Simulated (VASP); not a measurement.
# MnI2 (P-3m1) in VASP: notebook

MnI2 is run at these levels: r2SCAN; tasks: single point.

Program: VASP 6.6.1. These are calculated values, not measurements. Logs are shortened: lines on timing, memory, paths and dates and some standing lists are left out, and cuts for length are marked.

## 1. The cell of the first run

It takes space group P-3m1 (No. 164, trigonal). The conventional cell has a = 4.160 Å, b = 4.160 Å, c = 6.820 Å, α = 90.00°, β = 90.00°, γ = 120.00°. Within 3.9 Å of Mn (site symmetry -3m) lie 6 I at 2.95 Å. I (site symmetry 3m) has 3 Mn at 2.95 Å within 3.9 Å.

## 2. Single point, r2SCAN, collinear spin, ferromagnetic start

POSCAR

```
MnI2
1.0
    4.1600013200      0.0000000000      0.0000000000
   -2.0800006600      3.6026668200      0.0000000000
    0.0000000000      0.0000000000      6.8199991000
Mn I
1 2
Direct
    0.0000000000      0.0000000000      0.0000000000
    0.3333333333      0.6666666667      0.2500000000
    0.6666666667      0.3333333333      0.7500000000
```

INCAR.step1

```
PREC = Accurate
ENCUT = 520
ISMEAR = 0
SIGMA = 0.05
LREAL = F
LASPH = T
NELM = 150
ISPIN = 2
MAGMOM = 5 0 0
LMAXMIX = 4
NBANDS = 24
GGA = PE
ALGO = Normal
EDIFF = 1E-4
LWAVE = T
LCHARG = F
```

INCAR.step2

```
PREC = Accurate
ENCUT = 520
EDIFF = 1E-6
ISMEAR = 0
SIGMA = 0.05
LREAL = F
LASPH = T
NELM = 150
ALGO = Normal
ISIF = 2
LWAVE = F
LCHARG = F
ISPIN = 2
MAGMOM = 5 0 0
LORBIT = 11
LMAXMIX = 4
METAGGA = R2SCAN
LMIXTAU = T
NBANDS = 24
ISTART = 1
```

KPOINTS

```
regular mesh
0
Gamma
  5 5 3
```

Potentials or basis: VASP PAW PBE potentials, release 64 (Mn_pv, I).

On the command line:

```sh
$ cat potpaw_PBE.64/Mn_pv/POTCAR potpaw_PBE.64/I/POTCAR > POTCAR
$ cp INCAR.step1 INCAR
$ mpirun -np 1 vasp_std > vasp.out
$ cp INCAR.step2 INCAR
$ mpirun -np 1 vasp_std > vasp.out
```

OUTCAR:

```text
PREC = Accurate
   ENCUT = 520
   EDIFF = 1E-6
   ISMEAR = 0
   LREAL = F
   LASPH = T
   NELM = 150
   ISIF = 2
   ISPIN = 2
   LORBIT = 11
   METAGGA = R2SCAN
   ISTART = 1

 ion  position               nearest neighbor table
   1  0.000  0.000  0.000-   2 2.95   3 2.95   3 2.95   2 2.95   3 2.95   2 2.95
   2  0.333  0.667  0.250-   1 2.95   1 2.95   1 2.95
   3  0.667  0.333  0.750-   1 2.95   1 2.95   1 2.95

  LATTYP: Found a hexagonal cell.
 ALAT       =     4.1600013200
 C/A-ratio  =     1.6394223404

  Lattice vectors:

 A1 = (   4.1600013200,   0.0000000000,   0.0000000000)
 A2 = (  -2.0800006600,   3.6026668200,   0.0000000000)
 A3 = (   0.0000000000,   0.0000000000,   6.8199991000)

Analysis of symmetry for initial positions (statically):
=====================================================================
 Subroutine PRICEL returns:
 Original cell was already a primitive cell.

 Routine SETGRP: Setting up the symmetry group for a
 hexagonal supercell.

 Subroutine GETGRP returns: Found 12 space group operations
 (whereof 12 operations were pure point group operations)
 out of a pool of 24 trial point group operations.

The static configuration has the point symmetry D_3d.

Analysis of symmetry for dynamics (positions and initial velocities):
=====================================================================
 Subroutine PRICEL returns:
 Original cell was already a primitive cell.

 Routine SETGRP: Setting up the symmetry group for a
 hexagonal supercell.

 Subroutine GETGRP returns: Found 12 space group operations
 (whereof 12 operations were pure point group operations)
 out of a pool of 24 trial point group operations.

The dynamic configuration has the point symmetry D_3d.

Analysis of structural, dynamic, and magnetic symmetry:
=====================================================================
 Subroutine PRICEL returns:
 Original cell was already a primitive cell.

 Routine SETGRP: Setting up the symmetry group for a
 hexagonal supercell.

 Subroutine GETGRP returns: Found 12 space group operations
 (whereof 12 operations were pure point group operations)
 out of a pool of 24 trial point group operations.

The overall configuration has the point symmetry D_3d.

 Subroutine INISYM returns: Found 12 space group operations
 (whereof 12 operations are pure point group operations),
 and found     1 'primitive' translations

----------------------------------------------------------------------------------------

                                     Primitive cell

  volume of cell :     102.2120

  direct lattice vectors                    reciprocal lattice vectors
     4.160001320  0.000000000  0.000000000     0.240384539  0.138786078  0.000000000
    -2.080000660  3.602666820  0.000000000     0.000000000  0.277572157  0.000000000
     0.000000000  0.000000000  6.819999100     0.000000000  0.000000000  0.146627585

  length of vectors
     4.160001320  4.160001317  6.819999100     0.277572157  0.277572157  0.146627585

  position of ions in fractional coordinates (direct lattice)
     0.000000000  0.000000000  0.000000000
     0.333333333  0.666666667  0.250000000
     0.666666667  0.333333333  0.750000000

  ion indices of the primitive-cell ions
   primitive index   ion index
                 1           1
                 2           2
                 3           3

----------------------------------------------------------------------------------------

 KPOINTS: regular mesh

Automatic generation of k-mesh.
 Grid dimensions read from file:
 generate k-points for:    5    5    3

 Generating k-lattice:

  Cartesian coordinates                     Fractional coordinates (reciprocal lattice)
     0.048076908  0.027757216  0.000000000     0.200000000  0.000000000  0.000000000
     0.000000000  0.055514431  0.000000000     0.000000000  0.200000000  0.000000000
     0.000000000  0.000000000  0.048875862     0.000000000  0.000000000  0.333333333

  Length of vectors
     0.055514431  0.055514431  0.048875862

  Shift w.r.t. Gamma in fractional coordinates (k-lattice)
     0.000000000  0.000000000  0.000000000

 Subroutine IBZKPT returns following result:
 ===========================================

 Found     12 irreducible k-points:

 Following reciprocal coordinates:
            Coordinates               Weight
  0.000000  0.000000  0.000000      1.000000
  0.200000  0.000000  0.000000      6.000000
  0.400000  0.000000  0.000000      6.000000
  0.200000  0.200000  0.000000      6.000000
  0.400000  0.200000  0.000000      6.000000
  0.000000  0.000000  0.333333      2.000000
  0.200000  0.000000  0.333333      6.000000
  0.000000  0.200000  0.333333      6.000000
  0.400000  0.000000  0.333333      6.000000
  0.000000  0.400000  0.333333      6.000000
  0.200000  0.200000  0.333333     12.000000
  0.400000  0.200000  0.333333     12.000000
   k-points           NKPTS =     12   k-points in BZ     NKDIM =     12   number of bands    NBANDS=     24
   number of dos      NEDOS =    301   number of ions     NIONS =      3
   total plane-waves  NPLWV =  55296
   dimension x,y,z NGX =    32 NGY =   32 NGZ =   54
   dimension x,y,z NGXF=    64 NGYF=   64 NGZF=  108
   ions per type =               1   2
   NGX,Y,Z   is equivalent  to a cutoff of  12.79, 12.79, 13.16 a.u.
   NGXF,Y,Z  is equivalent  to a cutoff of  25.58, 25.58, 26.33 a.u.
 SYSTEM =  unknown system
   PREC   = accura    normal or accurate (medium, high low for compatibility)
   ISTART =      1    job   : 0-new  1-cont  2-samecut
   ICHARG =      0    charge: 1-file 2-atom 10-const
   ISPIN  =      2    spin polarized calculation?
   LNONCOLLINEAR =      F non collinear calculations
   LSORBIT =      F    spin-orbit coupling
   LASPH  =      T    aspherical Exc in radial PAW
   ENCUT  =  520.0 eV  38.22 Ry    6.18 a.u.   7.73  7.73 12.68*2*pi/ulx,y,z
   NELM   =    150;   NELMIN=  2; NELMDL=  0     # of ELM steps
   EDIFF  = 0.1E-05   stopping-criterion for ELM
   LREAL  =      F    real-space projection
   EDIFFG = 0.1E-04   stopping-criterion for IOM
   NSW    =      0    number of steps for IOM
   IBRION =     -1    ionic relax: 0-MD 1-quasi-New 2-CG
   NFREE  =      0    steps in history (QN), initial steepest desc. (CG)
   ISIF   =      2    stress and relaxation
   ISYM   =      2    0-nonsym 1-usesym 2-fastsym
   POTIM  = 0.5000    time-step for ionic-motion
   TEBEG  =    0.0;   TEEND  =   0.0 temperature during run
   PSTRESS=    0.0 pullay stress
   NELECT =      27.0000    total number of electrons
   NUPDOWN=      -1.0000    fix difference up-down
   EMIN   =  10.00;   EMAX   =-10.00  energy-range for DOS
   EFERMI =   0.00;   METHOD = LEGACY
   ISMEAR =     0;   SIGMA  =   0.05  broadening in eV -4-tet -1-fermi 0-gaus
   EFERMI_NEDOS =   21; number of points for ismear=-14 and -15
   IALGO  =     38    algorithm
   IMIX   =      4    mixing-type and parameters
     AMIX     =   0.40;   BMIX     =  1.00
     AMIX_MAG =   1.60;   BMIX_MAG =  1.00
  volume/ion in A,a.u.               =      34.07       229.92
  Fermi-wavevector in a.u.,A,eV,Ry     =   1.050418  1.985002 15.012367  1.103378
  Thomas-Fermi vector in A             =   2.185420
   LORBIT       =     11    0 simple, 1 ext, 2 COOP (PROOUT), +10 PAW based schemes
   METAGGA = R2SCAN    functional components
   LHFCALC =     F    Hartree Fock is set to
   AEXX    =    0.0000 exact exchange contribution
   IVDW    =     0    specifies the selected vdW correction
   LEPSILON=     F    determine dielectric tensor
   LRPA    =     F    only Hartree local field effects (RPA)
 spin polarized calculation
 Gauss-broadening in eV      SIGMA  =   0.05
  energy-cutoff  :      520.00
  volume of cell :      102.21
 maximum number of plane-waves:      2779
 NGX is ok and might be reduce to    32
   NGX = 15   NGY = 15   NGZ = 25

 number of electron      27.0000005 magnetization       5.0000002

 Free energy of the ion-electron system (eV)
  ---------------------------------------------------
  ext. energy  EPLUGINS =         0.00000000
  ---------------------------------------------------
  free energy    TOTEN  =       -66.39478135 eV

  energy without entropy =      -66.39478135  energy(sigma->0) =      -66.39478135

 E-fermi :   3.3491     XC(G=0):  -9.0188

 val. band max:        3.1101084200   @ k =   0.0000   0.0000   0.3333
 cond. band min:       5.2898917463   @ k =   0.4000   0.0000   0.0000
 fundamental gap:      2.1797833263
 Fermi energy:         3.3491364972

 spin component 1

 k-point     1 :       0.0000    0.0000    0.0000
  band No.  band energies     occupation
      1     -49.4035      1.00000
      2     -49.4035      1.00000
      3     -49.3953      1.00000
      4      -9.9802      1.00000
      5      -9.2228      1.00000
      6      -1.4804      1.00000
[... 16 lines left out ...]
     23      12.4712      0.00000
     24      13.0447      0.00000
[... 273 lines left out ...]
      1     -49.4043      1.00000
      2     -49.4039      1.00000
      3     -49.3951      1.00000
      4      -9.1300      1.00000
      5      -9.0776      1.00000
      6      -1.2517      1.00000
[... 16 lines left out ...]
     23      13.1662      0.00000
     24      13.4845      0.00000
 Fermi energy:         3.3491364972

 spin component 2

 k-point     1 :       0.0000    0.0000    0.0000
  band No.  band energies     occupation
      1     -43.1186      1.00000
      2     -43.1186      1.00000
      3     -43.1071      1.00000
      4      -9.8576      1.00000
      5      -9.1154      1.00000
      6      -0.9936      1.00000
[... 16 lines left out ...]
     23      13.2281      0.00000
     24      13.9723      0.00000
[... 274 lines left out ...]
      2     -43.1194      1.00000
      3     -43.1068      1.00000
      4      -9.0172      1.00000
      5      -8.9559      1.00000
      6      -0.7342      1.00000
[... 16 lines left out ...]
     23      13.6499      0.00000
     24      13.8455      0.00000

------------------------ aborting loop because EDIFF is reached ----------------------------------------

  FORCE on cell =-STRESS in cart. coord.  units (eV):
  Direction    XX          YY          ZZ          XY          YZ          ZX
  --------------------------------------------------------------------------------------
  -------------------------------------------------------------------------------------
  Total       -0.2574303     -0.2574303     -0.3971427      0.0000000      0.0000000      0.0000000
  in kB       -4.0352313     -4.0352313     -6.2252288      0.0000000      0.0000000      0.0000000
  external PRESSURE =      -4.7652305 kB  Pullay stress =       0.0000000 kB

 VOLUME and BASIS-vectors are now :
 -----------------------------------------------------------------------------
  energy-cutoff  :      520.00
  volume of cell :      102.21
      direct lattice vectors                 reciprocal lattice vectors
     4.160001320  0.000000000  0.000000000     0.240384539  0.138786078  0.000000000
    -2.080000660  3.602666820  0.000000000     0.000000000  0.277572157  0.000000000
     0.000000000  0.000000000  6.819999100     0.000000000  0.000000000  0.146627585

 POSITION                                       TOTAL-FORCE (eV/Angst)
 -----------------------------------------------------------------------------------
      0.00000      0.00000      0.00000         0.000000      0.000000      0.000000
     -0.00000      2.40178      1.70500        -0.000000     -0.000000     -0.354239
      2.08000      1.20089      5.11500         0.000000      0.000000      0.354239
 -----------------------------------------------------------------------------------
    total drift:                               -0.000000     -0.000000      0.000000

  FREE ENERGIE OF THE ION-ELECTRON SYSTEM (eV)
  ---------------------------------------------------
  free  energy   TOTEN  =       -66.3947813483 eV

  energy  without entropy=      -66.3947813483  energy(sigma->0) =      -66.39478135

 total charge

# of ion       s       p       d       tot
------------------------------------------
    1        0.203   6.126   4.879  11.209
    2        1.508   2.837   0.016   4.362
    3        1.508   2.837   0.016   4.362
--------------------------------------------------
tot          3.220  11.800   4.912  19.932

 magnetization (x)

# of ion       s       p       d       tot
------------------------------------------
    1        0.040   0.025   4.437   4.503
    2        0.009   0.062   0.003   0.074
    3        0.009   0.062   0.003   0.074
--------------------------------------------------
tot          0.057   0.149   4.444   4.651
```

Wall time 4.1 min (1 thread of Intel Xeon Platinum 8259CL at 2.50GHz (Skylake/Cascade Lake), shared host); peak memory 0.3 GiB.

What came out:

```yaml
Free_energy: -66.3948 eV
Pressure: -0.5 GPa
Largest_force: 0.354 eV/Å
Band_gap_on_the_k_mesh: 2.18 eV, indirect (least direct gap 2.29 eV)
Net_moment: 5.00 μB per cell
Site_moments: Mn +4.50; I +0.07 μB
Valence_electrons_inside_the_program's_atomic_spheres: Mn 11.21; I 4.36
```

Forces in eV/Å, atoms in the order of the input:
```
Mn   0.000  0.000  0.000
I    0.000  0.000 -0.354
I    0.000  0.000  0.354
```

Stress tensor (GPa, compression positive):
```
-0.40  0.00  0.00
 0.00 -0.40  0.00
 0.00  0.00 -0.62
```

Caveat: the PAW data sets were made with another functional, which shifts forces and pressure a little; spin-orbit coupling is left out, which moves the levels of the heavy elements.

## 3. Single point, r2SCAN, collinear spin, ferromagnetic start

POSCAR is that of step 2.

INCAR.step1

```
SYSTEM = MnI2
PREC = Accurate ; ENCUT = 520
ISMEAR = 0 ; SIGMA = 0.05
LREAL = .FALSE. ; LASPH = .TRUE.
NELM = 150 ; ISPIN = 2
MAGMOM = 5.06 0.09 0.09 ; LMAXMIX = 4
NBANDS = 24 ; GGA = PE
ALGO = Normal ; EDIFF = 1E-4
LWAVE = .TRUE. ; LCHARG = .FALSE.
```

INCAR.step2

```
SYSTEM = MnI2
PREC = Accurate ; ENCUT = 520
EDIFF = 1E-6 ; ISMEAR = 0
SIGMA = 0.05 ; LREAL = .FALSE.
LASPH = .TRUE. ; NELM = 150
ALGO = Normal ; ISIF = 2
LWAVE = .FALSE. ; LCHARG = .TRUE.
ISPIN = 2 ; MAGMOM = 5.06 0.09 0.09
LORBIT = 11 ; LMAXMIX = 4
METAGGA = R2SCAN ; LMIXTAU = .TRUE.
LELF = .TRUE. ; LVHAR = .TRUE.
NBANDS = 24 ; ISTART = 1
```

KPOINTS

```
Automatic mesh
0
G
  5 5 3
  0 0 0
```

Potentials or basis: VASP PAW PBE potentials, release 64 (Mn_pv, I).

On the command line:

```sh
$ cat potpaw_PBE.64/Mn_pv/POTCAR potpaw_PBE.64/I/POTCAR > POTCAR
$ cp INCAR.step1 INCAR
$ mpirun -np 1 vasp_std > vasp.out
$ cp INCAR.step2 INCAR
$ mpirun -np 1 vasp_std > vasp.out
```

OUTCAR:

```text
SYSTEM = MnI2
   PREC = Accurate
   ENCUT = 520
   EDIFF = 1E-6
   ISMEAR = 0
   LREAL = .FALSE.
   LASPH = .TRUE.
   NELM = 150
   ISIF = 2
   ISPIN = 2
   LORBIT = 11
   METAGGA = R2SCAN
   ISTART = 1

 ion  position               nearest neighbor table
   1  0.000  0.000  0.000-   2 2.95   3 2.95   3 2.95   2 2.95   3 2.95   2 2.95
   2  0.333  0.667  0.250-   1 2.95   1 2.95   1 2.95
   3  0.667  0.333  0.750-   1 2.95   1 2.95   1 2.95

  LATTYP: Found a hexagonal cell.
 ALAT       =     4.1600013200
 C/A-ratio  =     1.6394223404

  Lattice vectors:

 A1 = (   4.1600013200,   0.0000000000,   0.0000000000)
 A2 = (  -2.0800006600,   3.6026668200,   0.0000000000)
 A3 = (   0.0000000000,   0.0000000000,   6.8199991000)

Analysis of symmetry for initial positions (statically):
=====================================================================
 Subroutine PRICEL returns:
[... 518 lines left out ...]
      6      -0.9936      1.00000
[... 313 lines left out ...]
     23      13.6499      0.00000
     24      13.8455      0.00000

------------------------ aborting loop because EDIFF is reached ----------------------------------------

  FORCE on cell =-STRESS in cart. coord.  units (eV):
  Direction    XX          YY          ZZ          XY          YZ          ZX
  --------------------------------------------------------------------------------------
  -------------------------------------------------------------------------------------
  Total       -0.2574786     -0.2574786     -0.3971766      0.0000000      0.0000000      0.0000000
  in kB       -4.0359878     -4.0359878     -6.2257590      0.0000000      0.0000000      0.0000000
  external PRESSURE =      -4.7659115 kB  Pullay stress =       0.0000000 kB

 VOLUME and BASIS-vectors are now :
 -----------------------------------------------------------------------------
  energy-cutoff  :      520.00
  volume of cell :      102.21
      direct lattice vectors                 reciprocal lattice vectors
     4.160001320  0.000000000  0.000000000     0.240384539  0.138786078  0.000000000
    -2.080000660  3.602666820  0.000000000     0.000000000  0.277572157  0.000000000
     0.000000000  0.000000000  6.819999100     0.000000000  0.000000000  0.146627585

 POSITION                                       TOTAL-FORCE (eV/Angst)
 -----------------------------------------------------------------------------------
      0.00000      0.00000      0.00000         0.000000      0.000000      0.000000
     -0.00000      2.40178      1.70500         0.000000     -0.000000     -0.354230
      2.08000      1.20089      5.11500        -0.000000      0.000000      0.354230
 -----------------------------------------------------------------------------------
    total drift:                               -0.000000     -0.000000      0.000000

  FREE ENERGIE OF THE ION-ELECTRON SYSTEM (eV)
  ---------------------------------------------------
  free  energy   TOTEN  =       -66.3947813398 eV

  energy  without entropy=      -66.3947813398  energy(sigma->0) =      -66.39478134

 total charge

# of ion       s       p       d       tot
------------------------------------------
    1        0.203   6.126   4.879  11.209
    2        1.508   2.837   0.016   4.362
    3        1.508   2.837   0.016   4.362
--------------------------------------------------
tot          3.220  11.800   4.912  19.932

 magnetization (x)

# of ion       s       p       d       tot
------------------------------------------
    1        0.040   0.025   4.437   4.503
    2        0.009   0.062   0.003   0.074
    3        0.009   0.062   0.003   0.074
--------------------------------------------------
tot          0.057   0.149   4.444   4.651
```

Run time: 3.2 min. Hardware: 1 thread of Intel Xeon Platinum 8259CL at 2.50GHz (Skylake/Cascade Lake), shared host; peak memory 0.3 GiB.

Results:

| Item | Value |
| --- | --- |
| Free energy | -66.3948 eV |
| Pressure | -0.5 GPa |
| Largest force | 0.354 eV/Å |
| Band gap on the k mesh | 2.18 eV, indirect (least direct gap 2.29 eV) |
| Net moment | 5.00 μB per cell |
| Site moments | Mn +4.50; I +0.07 μB |
| Valence electrons inside the program's atomic spheres | Mn 11.21; I 4.36 |

Forces in eV/Å, atoms in the order of the input:
```
Mn   0.000  0.000  0.000
I    0.000  0.000 -0.354
I    0.000  0.000  0.354
```

Levels at points of the mesh, in eV from the valence-band top:
Spin up:
```csv
k point,band 14,band 15,band 16,band 17,band 18,band 19
"(0.00, 0.00, 0.00)",-0.63,-0.12,-0.12,3.42,4.74,6.73
```
Spin down:
```csv
k point,band 9,band 10,band 11,band 12,band 13,band 14
"(0.00, 0.00, 0.00)",-0.58,-0.58,-0.51,2.52,2.52,2.59
```

Caveat: the PAW data sets were made with another functional, which shifts forces and pressure a little; spin-orbit coupling is left out, which moves the levels of the heavy elements. A k mesh can miss the band edges.
